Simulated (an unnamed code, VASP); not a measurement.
## Cross-check of CePd3 between VASP and the unnamed code

One calculation is typed for both programs; each brings its own data sets and cutoff. How far apart do they land? The cell comes out of the VASP series on this material, whose earlier steps may have relaxed, scaled or displaced it; both programs get it as it stands.

Program: the unnamed code. Level of theory: plane waves, with VASP 6.6.1 beside it; relaxation of cell and atoms at PBEsol, DFT+U. Results are calculated unless marked as measured.

In doubt: a part-filled 4f shell, where there is one, can sit in one of many states, so energies may not be the lowest and differences between runs may mislead; derivatives with an open 4f shell can jump between states, which bears on forces and vibrations.

## (1) The structure

Symmetry: Pm-3m, No. 221, cubic system. The conventional cell has a = 4.106 Å, b = 4.106 Å, c = 4.106 Å, α = 90.00°, β = 90.00°, γ = 90.00°. Ce has 12 Pd at 2.90 Å nearest. Nearest to Pd lie 8 Pd at 2.90 Å and 4 Ce at 2.90 Å. Farther neighbours are not listed.

As a file:

```xyz
4
Lattice="4.1065 0.0000 0.0000 0.0000 4.1065 0.0000 0.0000 0.0000 4.1065" Properties=species:S:1:pos:R:3 pbc="T T T"
Ce    0.0000    0.0000    0.0000
Pd    2.0532    2.0532    0.0000
Pd    0.0000    2.0532    2.0532
Pd    2.0532    0.0000    2.0532
```

## (2) VASP: relaxation of cell and atoms, PBEsol, DFT+U

The relaxed volume is the usual yardstick between codes: its relative difference is about their pressure difference at one cell divided by the bulk modulus.

Lines of VASP's logs that name or quote its potential files are left out.

Contents of INCAR:

```
SYSTEM = CePd3
PREC = Accurate
ENCUT = 450
EDIFF = 1E-06
NELM = 150
ISMEAR = 1
SIGMA = 0.15
LREAL = .FALSE.
ALGO = Normal
GGA = PS
NBANDS = 29
ISPIN = 2
MAGMOM = 1 0 0 0
LDAU = .TRUE.
LDAUTYPE = 2
LDAUL = 3 -1
LDAUU = 6 0
LDAUJ = 0 0
LDAUPRINT = 1
LASPH = .TRUE.
LMAXMIX = 6
AMIX = 0.2
BMIX = 1E-04
AMIX_MAG = 0.8
BMIX_MAG = 1E-04
LORBIT = 11
LWAVE = .FALSE.
LCHARG = .FALSE.
KPAR = 4
IBRION = 2
NSW = 50
ISIF = 3
EDIFFG = -0.004
```

Contents of POSCAR:

```
CePd3
1.0
    4.1064919990      0.0000000000      0.0000000000
    0.0000000000      4.1064919990      0.0000000000
    0.0000000000      0.0000000000      4.1064919990
Ce Pd
1 3
Direct
    0.0000000000      0.0000000000      0.0000000000
    0.5000000000      0.5000000000      0.0000000000
    0.0000000000      0.5000000000      0.5000000000
    0.5000000000      0.0000000000      0.5000000000
```

Contents of KPOINTS:

```
Automatic mesh
0
Gamma
8 8 8
0 0 0
```

The projector-augmented-wave data sets are Ce and Pd (PBE family, release 64).

On the command line:

```
$ mpirun -np 4 vasp_std
```

Numbers of over 12 decimals in the logs are rounded to 6 here.

The program printed:

```text
[banner, memory and clock lines left out]
running    4 mpi-ranks, on    1 nodes
 distrk:  each k-point on    1 cores,    4 groups
 distr:  one band on    1 cores,    1 groups

 POSCAR found type information on POSCAR CePd
 POSCAR found :  2 types and       4 ions
|                                                                             |
|               ----> ADVICE to this user running VASP <----                  |
|                                                                             |
|     You enforced a specific xc type in the INCAR file but a different       |
|     [... a line on the potential file left out ...]
|     I HOPE YOU KNOW WHAT YOU ARE DOING!                                     |
|                                                                             |

 LDA part: xc-table for (Slater+PW92), standard interpolation
 POSCAR, INCAR and KPOINTS ok, starting setup
 FFT: planning ... GRIDC
 FFT: planning ... GRID_SOFT
 FFT: planning ... GRID
 WAVECAR not read
 entering main loop
       N       E                     dE             d eps       ncg     rms          rms(c)
DAV:   1     0.340321799874E+03    0.34032E+03   -0.17075E+04  4076   0.154E+03
DAV:   2     0.173242430114E+02   -0.32300E+03   -0.28685E+03  4733   0.321E+02
DAV:   3    -0.267239805591E+02   -0.44048E+02   -0.41887E+02  5329   0.113E+02
DAV:   4    -0.280700351664E+02   -0.13461E+01   -0.13291E+01  6401   0.237E+01
DAV:   5    -0.281520454096E+02   -0.82010E-01   -0.81652E-01  6414   0.441E+00    0.190E+01
DAV:   6    -0.260248751928E+02    0.21272E+01   -0.31407E+00  5643   0.126E+01    0.109E+01
DAV:   7    -0.254391184904E+02    0.58576E+00   -0.56602E+00  6256   0.162E+01    0.422E+00
DAV:   8    -0.253465493153E+02    0.92569E-01   -0.95100E-01  6616   0.679E+00    0.310E+00
DAV:   9    -0.253503269548E+02   -0.37776E-02   -0.26972E-02  5806   0.901E-01    0.290E+00
DAV:  10    -0.253381017988E+02    0.12225E-01   -0.41490E-02  5910   0.142E+00    0.224E+00
DAV:  11    -0.253388355603E+02   -0.73376E-03   -0.67898E-02  6443   0.151E+00    0.404E-01
DAV:  12    -0.253378034457E+02    0.10321E-02   -0.60693E-03  6792   0.541E-01    0.173E-01
DAV:  13    -0.253379817917E+02   -0.17835E-03   -0.18185E-03  6634   0.359E-01    0.104E-01
DAV:  14    -0.253381878307E+02   -0.20604E-03   -0.32338E-04  6943   0.127E-01    0.587E-02
DAV:  15    -0.253382225816E+02   -0.34751E-04   -0.11866E-04  6718   0.749E-02    0.339E-02
DAV:  16    -0.253382555298E+02   -0.32948E-04   -0.31880E-05  6551   0.353E-02    0.141E-02
DAV:  17    -0.253382577548E+02   -0.22250E-05   -0.12745E-05  6477   0.305E-02    0.630E-03
DAV:  18    -0.253382597164E+02   -0.19616E-05   -0.23128E-06  4487   0.139E-02    0.482E-03
DAV:  19    -0.253382596584E+02    0.58006E-07   -0.63282E-07  3653   0.909E-03
   1 F= -.25338260E+02 E0= -.25338468E+02  d E =-.253383E+02  mag=    -0.2093
 curvature:   0.00 expect dE= 0.000E+00 dE for cont linesearch  0.000E+00
 trial: gam= 0.00000 g(F)=  0.000E+00 g(S)=  0.163E-06 ort = 0.000E+00 (trialstep = 0.100E+01)
 search vector abs. value=  0.163E-06
 reached required accuracy - stopping structural energy minimisation
```

Hardware: 4 MPI ranks of AMD EPYC 7R43 (Zen 3), shared host.

From OUTCAR (step 2):

```text
ion  position               nearest neighbor table
   1  0.000  0.000  0.000-   2 2.90   3 2.90   4 2.90   3 2.90   4 2.90   2 2.90   3 2.90   3 2.90
                             2 2.90   4 2.90   4 2.90   2 2.90
   2  0.500  0.500  0.000-   1 2.90   3 2.90   4 2.90   3 2.90   4 2.90   1 2.90   4 2.90   4 2.90
                             1 2.90   3 2.90   3 2.90   1 2.90
   3  0.000  0.500  0.500-   1 2.90   2 2.90   4 2.90   1 2.90   2 2.90   1 2.90   4 2.90   1 2.90
                             2 2.90   4 2.90   2 2.90   4 2.90
   4  0.500  0.000  0.500-   1 2.90   2 2.90   3 2.90   1 2.90   2 2.90   2 2.90   3 2.90   2 2.90
                             1 2.90   3 2.90   1 2.90   3 2.90

  LATTYP: Found a simple cubic cell.
 ALAT       =     4.1064919990

 Subroutine GETGRP returns: Found 48 space group operations
 (whereof 48 operations were pure point group operations)

The static configuration has the point symmetry O_h .

 Found     35 irreducible k-points:

   k-points           NKPTS =     35   k-points in BZ     NKDIM =     35   number of bands    NBANDS=     29

   dimension x,y,z NGX =    28 NGY =   28 NGZ =   28
   dimension x,y,z NGXF=    56 NGYF=   56 NGZF=   56

   ENCUT  =  450.0 eV  33.07 Ry    5.75 a.u.   7.10  7.10  7.10*2*pi/ulx,y,z

   NELECT =      42.0000    total number of electrons

 k-points in reciprocal lattice and weights: Automatic mesh
   0.00000000  0.00000000  0.00000000       0.002
   0.12500000  0.00000000  0.00000000       0.012
   0.25000000  0.00000000  0.00000000       0.012
   0.37500000  0.00000000  0.00000000       0.012
   0.50000000  0.00000000  0.00000000       0.006
   0.12500000  0.12500000  0.00000000       0.023
   0.25000000  0.12500000  0.00000000       0.047
   0.37500000  0.12500000  0.00000000       0.047
   0.50000000  0.12500000  0.00000000       0.023
[...]
0.50000000  0.50000000  0.37500000       0.012
   0.50000000  0.50000000  0.50000000       0.002

atom =   1  type =  1  l = 3

 onsite density matrix

spin component  1

  0.0309 -0.0000  0.0002 -0.0000  0.0000  0.0000 -0.0000
 -0.0000  0.0253 -0.0000  0.0000  0.0000 -0.0000  0.0000
  0.0002 -0.0000  0.0308 -0.0000 -0.0000  0.0000 -0.0000
 -0.0000  0.0000 -0.0000  0.0310 -0.0000  0.0000 -0.0000
  0.0000  0.0000 -0.0000 -0.0000  0.0308 -0.0000 -0.0002
  0.0000 -0.0000  0.0000  0.0000 -0.0000  0.0307  0.0000
 -0.0000  0.0000 -0.0000 -0.0000 -0.0002  0.0000  0.0309

spin component  2

  0.0624 -0.0000 -0.0369 -0.0000  0.0000 -0.0000 -0.0000
 -0.0000  0.0265 -0.0000  0.0000  0.0000 -0.0000  0.0000
 -0.0369 -0.0000  0.0814 -0.0000  0.0000  0.0000 -0.0000
 -0.0000  0.0000 -0.0000  0.0338  0.0000  0.0000 -0.0000
  0.0000  0.0000  0.0000  0.0000  0.0814  0.0000  0.0369
 -0.0000 -0.0000  0.0000  0.0000  0.0000  0.1100  0.0000
 -0.0000  0.0000 -0.0000 -0.0000  0.0369  0.0000  0.0624

 occupancies and eigenvectors

  o =  0.0253  v =  0.0000  1.0000  0.0000 -0.0000 -0.0000 -0.0000 -0.0000  0.0000  0.0000  0.0000  0.0000  0.0000  0.0000  0.0000      0.0000  0.0000  0.0000  0.0000  0.0000  0.0000  0.0000  0.0000  0.0000  0.0000  0.0000  0.0000  0.0000  0.0000
  o =  0.0265  v =  0.0000  0.0000  0.0000  0.0000  0.0000  0.0000  0.0000 -0.0000  1.0000 -0.0000  0.0000  0.0000  0.0000 -0.0000      0.0000  0.0000  0.0000  0.0000  0.0000  0.0000  0.0000  0.0000  0.0000  0.0000  0.0000  0.0000  0.0000  0.0000
  o =  0.0307  v = -0.6118 -0.0000  0.7898  0.0000  0.0336 -0.0085  0.0260  0.0000  0.0000  0.0000  0.0000  0.0000  0.0000  0.0000      0.0000  0.0000  0.0000  0.0000  0.0000  0.0000  0.0000  0.0000  0.0000  0.0000  0.0000  0.0000  0.0000  0.0000
[...]
o =  0.0310  v =  0.7901 -0.0000  0.6120 -0.0022  0.0220  0.0000 -0.0284  0.0000  0.0000  0.0000  0.0000  0.0000  0.0000  0.0000      0.0000  0.0000  0.0000  0.0000  0.0000  0.0000  0.0000  0.0000  0.0000  0.0000  0.0000  0.0000  0.0000  0.0000
  o =  0.0338  v =  0.0000  0.0000  0.0000  0.0000  0.0000  0.0000  0.0000  0.0013 -0.0000  0.0010  0.9998 -0.0120  0.0000  0.0155      0.0000  0.0000  0.0000  0.0000  0.0000  0.0000  0.0000  0.0000  0.0000  0.0000  0.0000  0.0000  0.0000  0.0000
  o =  0.0338  v =  0.0000  0.0000  0.0000  0.0000  0.0000  0.0000  0.0000  0.0526  0.0000  0.0407 -0.0197 -0.6109 -0.0000  0.7887      0.0000  0.0000  0.0000  0.0000  0.0000  0.0000  0.0000  0.0000  0.0000  0.0000  0.0000  0.0000  0.0000  0.0000
  o =  0.0338  v =  0.0000  0.0000  0.0000  0.0000  0.0000  0.0000  0.0000 -0.7888  0.0000 -0.6110  0.0004 -0.0407  0.0000  0.0526      0.0000  0.0000  0.0000  0.0000  0.0000  0.0000  0.0000  0.0000  0.0000  0.0000  0.0000  0.0000  0.0000  0.0000
  o =  0.1100  v =  0.0000  0.0000  0.0000  0.0000  0.0000  0.0000  0.0000  0.0000 -0.0000 -0.0000 -0.0000 -0.3223  0.9131 -0.2497      0.0000  0.0000  0.0000  0.0000  0.0000  0.0000  0.0000  0.0000  0.0000  0.0000  0.0000  0.0000  0.0000  0.0000
  o =  0.1100  v =  0.0000  0.0000  0.0000  0.0000  0.0000  0.0000  0.0000  0.6124  0.0000 -0.7906 -0.0000  0.0000 -0.0000  0.0000      0.0000  0.0000  0.0000  0.0000  0.0000  0.0000  0.0000  0.0000  0.0000  0.0000  0.0000  0.0000  0.0000  0.0000
  o =  0.1100  v =  0.0000  0.0000  0.0000  0.0000  0.0000  0.0000  0.0000 -0.0000 -0.0000  0.0000 -0.0000  0.7219  0.4077  0.5592      0.0000  0.0000  0.0000  0.0000  0.0000  0.0000  0.0000  0.0000  0.0000  0.0000  0.0000  0.0000  0.0000  0.0000

 average (electrostatic) potential at core
       1 -75.9166       2 -70.4934       3 -70.4934       4 -70.4934

 E-fermi :  10.5326

 spin component 1
 k-point     1 :       0.0000    0.0000    0.0000
  band No.  band energies     occupation
    ...
     16       8.4199      1.00000
     17       8.8817      1.00000
     18       9.3781      1.00000
     19       9.3781      1.00000
     20       9.3781      1.00000
     21      11.0633     -0.00000
     22      11.0633     -0.00000
     23      11.0633     -0.00000
     24      11.1596     -0.00000
     25      11.1596     -0.00000
    ...

 k-point     2 :       0.1250    0.0000    0.0000
  band No.  band energies     occupation
    ...
     16       8.4176      1.00000
     17       8.7780      1.00000
     18       9.0871      1.00000
     19       9.0871      1.00000
     20       9.3784      1.00000
     21      10.9501     -0.00030
     22      11.1133     -0.00000
     23      11.1133     -0.00000
     24      11.1776     -0.00000
     25      11.1800     -0.00000
    ...

 k-point     3 :       0.2500    0.0000    0.0000
  band No.  band energies     occupation
    ...
     17       8.4237      1.00000
     18       8.4237      1.00000
     19       8.5607      1.00000
     20       9.3791      1.00000
     21      10.2566      1.01294
     22      11.1598     -0.00000
     23      11.1598     -0.00000
     24      11.2340     -0.00000
     25      11.2496     -0.00000
     26      11.2496     -0.00000
    ...

 k-point     4 :       0.3750    0.0000    0.0000
  band No.  band energies     occupation
    ...
     17       7.9321      1.00000
     18       7.9326      1.00000
     19       8.5193      1.00000
     20       9.0753      1.00000
     21       9.3799      1.00000
     22      11.2200     -0.00000
     23      11.2200     -0.00000
     24      11.3023     -0.00000
     25      11.3023     -0.00000
     26      11.3244     -0.00000
    ...

 k-point     5 :       0.5000    0.0000    0.0000
  band No.  band energies     occupation
    ...
     17       7.7354      1.00000
     18       8.1336      1.00000
     19       8.2376      1.00000
     20       8.5206      1.00000
     21       9.3802      1.00000
     22      11.3192     -0.00000
     23      11.3192     -0.00000
     24      11.3562     -0.00000
     25      11.3562     -0.00000
     26      11.3851     -0.00000
    ...

 k-point     6 :       0.1250    0.1250    0.0000
  band No.  band energies     occupation
    ...
     16       8.3732      1.00000
     17       8.6089      1.00000
     18       8.8837      1.00000
     19       8.9304      1.00000
     20       9.2558      1.00000
     21      10.8966     -0.00160
     22      11.1282     -0.00000
     23      11.1667     -0.00000
     24      11.1772     -0.00000
     25      11.1910     -0.00000
    ...

  Total       -0.0021210     -0.0021210     -0.0021210     -0.0000000      0.0000000     -0.0000000
  in kB       -0.0490736     -0.0490736     -0.0490736     -0.0000000      0.0000000     -0.0000000
  external PRESSURE =      -0.0490736 kB  Pullay stress =       0.0000000 kB

  energy-cutoff  :      450.00
  volume of cell :       69.25
      direct lattice vectors                 reciprocal lattice vectors
     4.106491999  0.000000000  0.000000000     0.243516851  0.000000000  0.000000000
     0.000000000  4.106491999  0.000000000     0.000000000  0.243516851  0.000000000
     0.000000000  0.000000000  4.106491999     0.000000000  0.000000000  0.243516851

 POSITION                                       TOTAL-FORCE (eV/Angst)
 -----------------------------------------------------------------------------------
      0.00000      0.00000      0.00000         0.000000      0.000000      0.000000
      2.05325      2.05325      0.00000         0.000000      0.000000      0.000000
      0.00000      2.05325      2.05325         0.000000      0.000000      0.000000
      2.05325      0.00000      2.05325         0.000000      0.000000      0.000000
 -----------------------------------------------------------------------------------
    total drift:                                0.000000      0.000000      0.000000

  FREE ENERGIE OF THE ION-ELECTRON SYSTEM (eV)
  ---------------------------------------------------
  free  energy   TOTEN  =       -25.3382596584 eV

  energy  without entropy=      -25.3388859489  energy(sigma->0) =      -25.33846842

 reached required accuracy - stopping structural energy minimisation

 total charge
# of ion       s       p       d       f       tot
--------------------------------------------------
    1        2.079   5.683   1.202   0.662   9.627
    2        0.511   0.442   8.531   0.000   9.484
    3        0.511   0.442   8.531   0.000   9.484
    4        0.511   0.442   8.531   0.000   9.484
--------------------------------------------------
tot          3.612   7.009  26.795   0.662  38.078

 magnetization (x)
# of ion       s       p       d       f       tot
--------------------------------------------------
    1       -0.001   0.001  -0.007  -0.247  -0.254
    2        0.000  -0.001   0.019   0.000   0.018
    3        0.000  -0.001   0.019   0.000   0.018
    4        0.000  -0.001   0.019   0.000   0.018
--------------------------------------------------
tot         -0.000  -0.002   0.049  -0.247  -0.200

[... 6 further parts left out ...]
```

[end of part 1 of 2]

[Lines on the potential files, build, host, timing and source positions are cut from VASP's logs without a mark.]

[Logs are printed without paths, hosts, clocks, repeated set-up lines and the standing remarks that a program may print on its own settings, such as how far it seeks lower states.]

[Hosts, paths, dates, database ids (printed as entryN), source tags and the programs' standing remarks are cut or masked in the printed files.]
